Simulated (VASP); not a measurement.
# Ni3Se4 (C2/m) in VASP: single point with PBEsol

Aim: the single point of Ni3Se4 with PBEsol.

Everything below comes from runs of VASP 6.6.1. Logs are shortened: lines on timing, memory, paths and dates and some standing lists are left out, and cuts for length are marked.

## (1) The cell of the first run

The structure is monoclinic, space group C2/m (No. 12). Conventional cell: a = 11.692 Å, b = 3.633 Å, c = 6.116 Å, α = 90.00°, β = 120.71°, γ = 90.00°. Ni (site symmetry 2/m) has 6 Se at 2.41 to 2.46 Å and 2 Ni at 2.62 Å within 3.2 Å. Within 3.1 Å of Ni (site symmetry m) lie 6 Se at 2.36 to 2.47 Å and 1 Ni at 2.62 Å. Se (site symmetry m) has 4 Ni at 2.36 to 2.42 Å and 6 Se at 3.05 to 3.39 Å within 3.4 Å. Within 3.4 Å of Se (site symmetry m) lie 5 Ni at 2.43 to 2.47 Å and 6 Se at 3.14 to 3.33 Å.

## (2) Single point, PBEsol

INCAR

```
SYSTEM = Ni3Se4
PREC = Accurate
ENCUT = 520
EDIFF = 1E-7
ISMEAR = 0
SIGMA = 0.1
LREAL = .False.
LASPH = .True.
NELM = 100
ALGO = Normal
ISIF = 2
LWAVE = .False.
LCHARG = .True.
GGA = PS
LELF = .True.
LVHAR = .True.
NBANDS = 36
```

KPOINTS

```
Automatic mesh
0
Gamma
  10 10 8
  0 0 0
```

POSCAR

```
Ni3Se4
1.0
    5.9207686281     -1.8163437764     -0.0911288373
    5.9207686281      1.8163437764     -0.0911288373
   -3.1535545077      0.0000000000      5.2405434865
Ni Se
3 4
Direct
    0.0000000000      0.0000000000      0.0000000000
    0.7399323843      0.7399323843      0.7585398295
    0.2600676157      0.2600676157      0.2414601705
    0.8823238232      0.8823238232      0.2226730899
    0.1176761768      0.1176761768      0.7773269101
    0.3651831757      0.3651831757      0.7063731438
    0.6348168243      0.6348168243      0.2936268562
```

Potentials or basis: VASP PAW PBE potentials, release 64 (Ni, Se).

Started as:

```console
$ cat potpaw_PBE.64/Ni/POTCAR potpaw_PBE.64/Se/POTCAR > POTCAR
$ mpirun -np 1 vasp_std > vasp.out
```

OUTCAR:

```text
SYSTEM = Ni3Se4
   PREC = Accurate
   ENCUT = 520
   EDIFF = 1E-7
   ISMEAR = 0
   LREAL = .False.
   LASPH = .True.
   NELM = 100
   ISIF = 2
   GGA = PS

 ion  position               nearest neighbor table
   1  0.000  0.000  0.000-   4 2.41   5 2.41   7 2.46   7 2.46   6 2.46   6 2.46   2 2.62   3 2.62

   2  0.740  0.740  0.759-   5 2.36   5 2.36   4 2.42   7 2.43   6 2.47   6 2.47   1 2.62
   3  0.260  0.260  0.241-   4 2.36   4 2.36   5 2.42   6 2.43   7 2.47   7 2.47   1 2.62
   4  0.882  0.882  0.223-   3 2.36   3 2.36   1 2.41   2 2.42
   5  0.118  0.118  0.777-   2 2.36   2 2.36   1 2.41   3 2.42
   6  0.365  0.365  0.706-   3 2.43   1 2.46   1 2.46   2 2.47   2 2.47
   7  0.635  0.635  0.294-   2 2.43   1 2.46   1 2.46   3 2.47   3 2.47

  Warning from LATTYP: Got some problem with cell dimensions!
  Tried to take original basis but could not verify dimensions!
  LATTYP: Found a base centered monoclinic cell.
 ALAT       =    11.6916970911
 B/A-ratio  =     0.3107066087
 C/A-ratio  =     0.5231254665
 COS(beta)  =    -0.5106814406

  Lattice vectors:

 A1 = (  -2.7672141204,   1.8163437764,  -5.1494146492)
 A2 = (  -2.7672141204,  -1.8163437764,  -5.1494146492)
 A3 = (  -3.1535545077,   0.0000000000,   5.2405434865)

Analysis of symmetry for initial positions (statically):
=====================================================================
 Subroutine PRICEL returns:
 Original cell was already a primitive cell.

 Routine SETGRP: Setting up the symmetry group for a
 base centered monoclinic supercell.

 Subroutine GETGRP returns: Found  4 space group operations
 (whereof  4 operations were pure point group operations)
 out of a pool of  4 trial point group operations.

The static configuration has the point symmetry C_2h.

Analysis of symmetry for dynamics (positions and initial velocities):
=====================================================================
 Subroutine PRICEL returns:
 Original cell was already a primitive cell.

 Routine SETGRP: Setting up the symmetry group for a
 base centered monoclinic supercell.

 Subroutine GETGRP returns: Found  4 space group operations
 (whereof  4 operations were pure point group operations)
 out of a pool of  4 trial point group operations.

The dynamic configuration has the point symmetry C_2h.

 Subroutine INISYM returns: Found  4 space group operations
 (whereof  4 operations are pure point group operations),
 and found     1 'primitive' translations

----------------------------------------------------------------------------------------

                                     Primitive cell

  volume of cell :     111.6712

  direct lattice vectors                    reciprocal lattice vectors
     5.920768628 -1.816343776 -0.091128837     0.085237964 -0.275278285  0.051292879
     5.920768628  1.816343776 -0.091128837     0.085237964  0.275278285  0.051292879
    -3.153554508  0.000000000  5.240543487     0.002964439  0.000000000  0.192603787

  length of vectors
     6.193779971  6.193779971  6.116224494     0.292702245  0.292702245  0.192626599

  position of ions in fractional coordinates (direct lattice)
     0.000000000  0.000000000  0.000000000
     0.739932384  0.739932384  0.758539830
     0.260067616  0.260067616  0.241460170
     0.882323823  0.882323823  0.222673090
     0.117676177  0.117676177  0.777326910
     0.365183176  0.365183176  0.706373144
     0.634816824  0.634816824  0.293626856

  ion indices of the primitive-cell ions
   primitive index   ion index
                 1           1
                 2           2
                 3           3
                 4           4
                 5           5
                 6           6
                 7           7

----------------------------------------------------------------------------------------

 KPOINTS: Automatic mesh

Automatic generation of k-mesh.
 Grid dimensions read from file:
 generate k-points for:   10   10    8

 Generating k-lattice:

  Cartesian coordinates                     Fractional coordinates (reciprocal lattice)
     0.008523796 -0.027527829  0.005129288     0.100000000  0.000000000  0.000000000
     0.008523796  0.027527829  0.005129288     0.000000000  0.100000000  0.000000000
     0.000370555  0.000000000  0.024075473     0.000000000  0.000000000  0.125000000

  Length of vectors
     0.029270224  0.029270224  0.024078325

  Shift w.r.t. Gamma in fractional coordinates (k-lattice)
     0.000000000  0.000000000  0.000000000

 Subroutine IBZKPT returns following result:
 ===========================================

 Found    227 irreducible k-points:

 Following reciprocal coordinates:
            Coordinates               Weight
  0.000000  0.000000  0.000000      1.000000
  0.100000  0.000000  0.000000      4.000000
  0.200000  0.000000  0.000000      4.000000
  0.300000  0.000000  0.000000      4.000000
  0.400000 -0.000000  0.000000      4.000000
  0.500000  0.000000  0.000000      2.000000
[... 16 lines left out ...]
  0.300000  0.300000  0.000000      2.000000
  0.400000  0.300000  0.000000      4.000000
 [... further k-points ...]
   k-points           NKPTS =    227   k-points in BZ     NKDIM =    227   number of bands    NBANDS=     36
   number of dos      NEDOS =    301   number of ions     NIONS =      7
   total plane-waves  NPLWV = 110592
   dimension x,y,z NGX =    48 NGY =   48 NGZ =   48
   dimension x,y,z NGXF=    96 NGYF=   96 NGZF=   96
   ions per type =               3   4
   NGX,Y,Z   is equivalent  to a cutoff of  12.88, 12.88, 13.05 a.u.
   NGXF,Y,Z  is equivalent  to a cutoff of  25.77, 25.77, 26.09 a.u.
 SYSTEM =  Ni3Se4
   PREC   = accura    normal or accurate (medium, high low for compatibility)
   ISTART =      0    job   : 0-new  1-cont  2-samecut
   ICHARG =      2    charge: 1-file 2-atom 10-const
   ISPIN  =      1    spin polarized calculation?
   LNONCOLLINEAR =      F non collinear calculations
   LSORBIT =      F    spin-orbit coupling
   LASPH  =      T    aspherical Exc in radial PAW
   ENCUT  =  520.0 eV  38.22 Ry    6.18 a.u.  11.52 11.52 11.37*2*pi/ulx,y,z
   NELM   =    100;   NELMIN=  2; NELMDL= -5     # of ELM steps
   EDIFF  = 0.1E-06   stopping-criterion for ELM
   LREAL  =      F    real-space projection
   EDIFFG = 0.1E-05   stopping-criterion for IOM
   NSW    =      0    number of steps for IOM
   IBRION =     -1    ionic relax: 0-MD 1-quasi-New 2-CG
   NFREE  =      0    steps in history (QN), initial steepest desc. (CG)
   ISIF   =      2    stress and relaxation
   ISYM   =      2    0-nonsym 1-usesym 2-fastsym
   POTIM  = 0.5000    time-step for ionic-motion
   TEBEG  =    0.0;   TEEND  =   0.0 temperature during run
   PSTRESS=    0.0 pullay stress
   NELECT =      54.0000    total number of electrons
   NUPDOWN=      -1.0000    fix difference up-down
   EMIN   =  10.00;   EMAX   =-10.00  energy-range for DOS
   EFERMI =   0.00;   METHOD = LEGACY
   ISMEAR =     0;   SIGMA  =   0.10  broadening in eV -4-tet -1-fermi 0-gaus
   EFERMI_NEDOS =   21; number of points for ismear=-14 and -15
   IALGO  =     38    algorithm
   IMIX   =      4    mixing-type and parameters
     AMIX     =   0.40;   BMIX     =  1.00
     AMIX_MAG =   1.60;   BMIX_MAG =  1.00
  volume/ion in A,a.u.               =      15.95       107.66
  Fermi-wavevector in a.u.,A,eV,Ry     =   1.284968  2.428237 22.465161  1.651143
  Thomas-Fermi vector in A             =   2.417130
   LORBIT       =      0    0 simple, 1 ext, 2 COOP (PROOUT), +10 PAW based schemes
   GGA     = PS    functional components
   LHFCALC =     F    Hartree Fock is set to
   AEXX    =    0.0000 exact exchange contribution
   IVDW    =     0    specifies the selected vdW correction
   LEPSILON=     F    determine dielectric tensor
   LRPA    =     F    only Hartree local field effects (RPA)
 non-spin polarized calculation
 Gauss-broadening in eV      SIGMA  =   0.10
  energy-cutoff  :      520.00
  volume of cell :      111.67
 maximum number of plane-waves:      3029
 NGX is ok and might be reduce to    48
   NGX = 23   NGY = 23   NGZ = 23

 number of electron      53.9999997 magnetization

 Free energy of the ion-electron system (eV)
  ---------------------------------------------------
  ext. energy  EPLUGINS =         0.00000000
  ---------------------------------------------------
  free energy    TOTEN  =       -36.18581487 eV

  energy without entropy =      -36.16776329  energy(sigma->0) =      -36.17678908

 E-fermi :   7.0151     XC(G=0): -11.4382

 val. band max:        7.0128559414   @ k =   0.1000   0.1000   0.0000
 cond. band min:       7.0170877319   @ k =   0.3000   0.3000   0.2500
 fundamental gap:      0.0042317905
 Fermi energy:         7.0151239567

 k-point     1 :       0.0000    0.0000    0.0000
  band No.  band energies     occupation
      1      -8.8798      2.00000
      2      -6.5687      2.00000
      3      -6.4676      2.00000
      4      -5.9495      2.00000
      5      -0.4158      2.00000
      6      -0.1885      2.00000
[... 28 lines left out ...]
     35      12.0875      0.00000
     36      14.0736      0.00000

 k-point     2 :       0.1000    0.0000    0.0000
  band No.  band energies     occupation
      1      -8.7855      2.00000
      2      -6.5557      2.00000
      3      -6.4414      2.00000
      4      -5.9693      2.00000
      5      -0.2812      2.00000
      6      -0.0784      2.00000
[... 28 lines left out ...]
     35      12.6328      0.00000
     36      13.7777      0.00000

 k-point     3 :       0.2000    0.0000    0.0000
  band No.  band energies     occupation
      1      -8.5114      2.00000
      2      -6.5123      2.00000
      3      -6.3989      2.00000
      4      -6.0169      2.00000
      5       0.0547      2.00000
      6       0.2497      2.00000
[... 28 lines left out ...]
     35      13.2404      0.00000
     36      13.9560      0.00000
[... 742 lines left out ...]
 k-point    23 :       0.3000    0.3000    0.0000
  band No.  band energies     occupation
      1      -8.4839      2.00000
      2      -6.8652      2.00000
      3      -6.6740      2.00000
      4      -6.4140      2.00000
      5      -0.0581      2.00000
      6       0.9204      2.00000
[... 28 lines left out ...]
     35      12.8227      0.00000
     36      13.6375      0.00000

 k-point    24 :       0.4000    0.3000    0.0000
  band No.  band energies     occupation
      1      -8.2736      2.00000
      2      -7.0163      2.00000
      3      -6.6760      2.00000
      4      -6.4055      2.00000
      5       0.0621      2.00000
      6       1.2222      2.00000
[... 28 lines left out ...]
     35      12.9878      0.00000
     36      13.1210      0.00000

 [... further k-points ...]
[... 5 lines left out ...]
  --------------------------------------------------------------------------------------
  -------------------------------------------------------------------------------------
  Total        0.1706879      0.1788515      0.1646153      0.0000000      0.0000000     -0.0283035
  in kB        2.4489057      2.5660312      2.3617797      0.0000000      0.0000000     -0.4060773
  external PRESSURE =       2.4589055 kB  Pullay stress =       0.0000000 kB

 VOLUME and BASIS-vectors are now :
 -----------------------------------------------------------------------------
  energy-cutoff  :      520.00
  volume of cell :      111.67
      direct lattice vectors                 reciprocal lattice vectors
     5.920768628 -1.816343776 -0.091128837     0.085237964 -0.275278285  0.051292879
     5.920768628  1.816343776 -0.091128837     0.085237964  0.275278285  0.051292879
    -3.153554508  0.000000000  5.240543487     0.002964439  0.000000000  0.192603787

 POSITION                                       TOTAL-FORCE (eV/Angst)
 -----------------------------------------------------------------------------------
      0.00000      0.00000      0.00000        -0.000000      0.000000      0.000000
      6.36984      0.00000      3.84030        -0.000790      0.000000     -0.006742
      2.31814      0.00000      1.21798         0.000790      0.000000      0.006742
      9.74586      0.00000      1.00612         0.009859      0.000000      0.026691
     -1.05788      0.00000      4.05217        -0.009859      0.000000     -0.026691
      2.09674      0.00000      3.63522         0.009507      0.000000     -0.004273
      6.59124      0.00000      1.42306        -0.009507      0.000000      0.004273
 -----------------------------------------------------------------------------------
    total drift:                                0.000000      0.000000     -0.000000

  FREE ENERGIE OF THE ION-ELECTRON SYSTEM (eV)
  ---------------------------------------------------
  free  energy   TOTEN  =       -36.1858148690 eV

  energy  without entropy=      -36.1677632883  energy(sigma->0) =      -36.17678908
```

It took 34 min on 1 thread of Intel Xeon 6975P-C (Granite Rapids), shared host; peak memory 0.85 GiB.

Results:

```yaml
Free_energy: -36.1858 eV
Pressure: 0.2 GPa
Largest_force: 0.028 eV/Å
Band_gap_on_the_k_mesh: zero (bands 27 and 28 overlap by 1.04 eV)
```

Forces in eV/Å, atoms in the order of the input:
```
Ni   0.000  0.000  0.000
Ni  -0.001  0.000 -0.007
Ni   0.001  0.000  0.007
Se   0.010  0.000  0.027
Se  -0.010  0.000 -0.027
Se   0.010  0.000 -0.004
Se  -0.010  0.000  0.004
```

Levels at points of the mesh, in eV from the Fermi level:
| k point | band 24 | band 25 | band 26 | band 27 | band 28 | band 29 | band 30 | band 31 |
| --- | --- | --- | --- | --- | --- | --- | --- | --- |
| (0.00, 0.00, 0.00) | -0.87 | -0.39 | -0.08 | 0.13 | 0.46 | 1.07 | 1.33 | 1.37 |
| (0.50, 0.00, 0.00) | -1.42 | -1.39 | -1.32 | -0.38 | -0.27 | 0.38 | 1.18 | 1.59 |
| (0.50, 0.50, 0.00) | -1.30 | -0.97 | -0.20 | 0.21 | 0.98 | 1.14 | 1.23 | 1.93 |
| (0.00, 0.00, 0.50) | -0.78 | -0.58 | -0.48 | -0.24 | -0.10 | 0.55 | 1.20 | 1.47 |
| (0.50, 0.00, 0.50) | -1.68 | -1.43 | -0.72 | -0.02 | 0.06 | 0.49 | 0.61 | 1.95 |
| (0.50, 0.50, 0.50) | -1.07 | -0.59 | -0.48 | -0.35 | 0.59 | 0.94 | 1.49 | 1.59 |

Caveat: the PAW data sets were made with another functional, which shifts forces and pressure a little; the run has no spin polarisation.
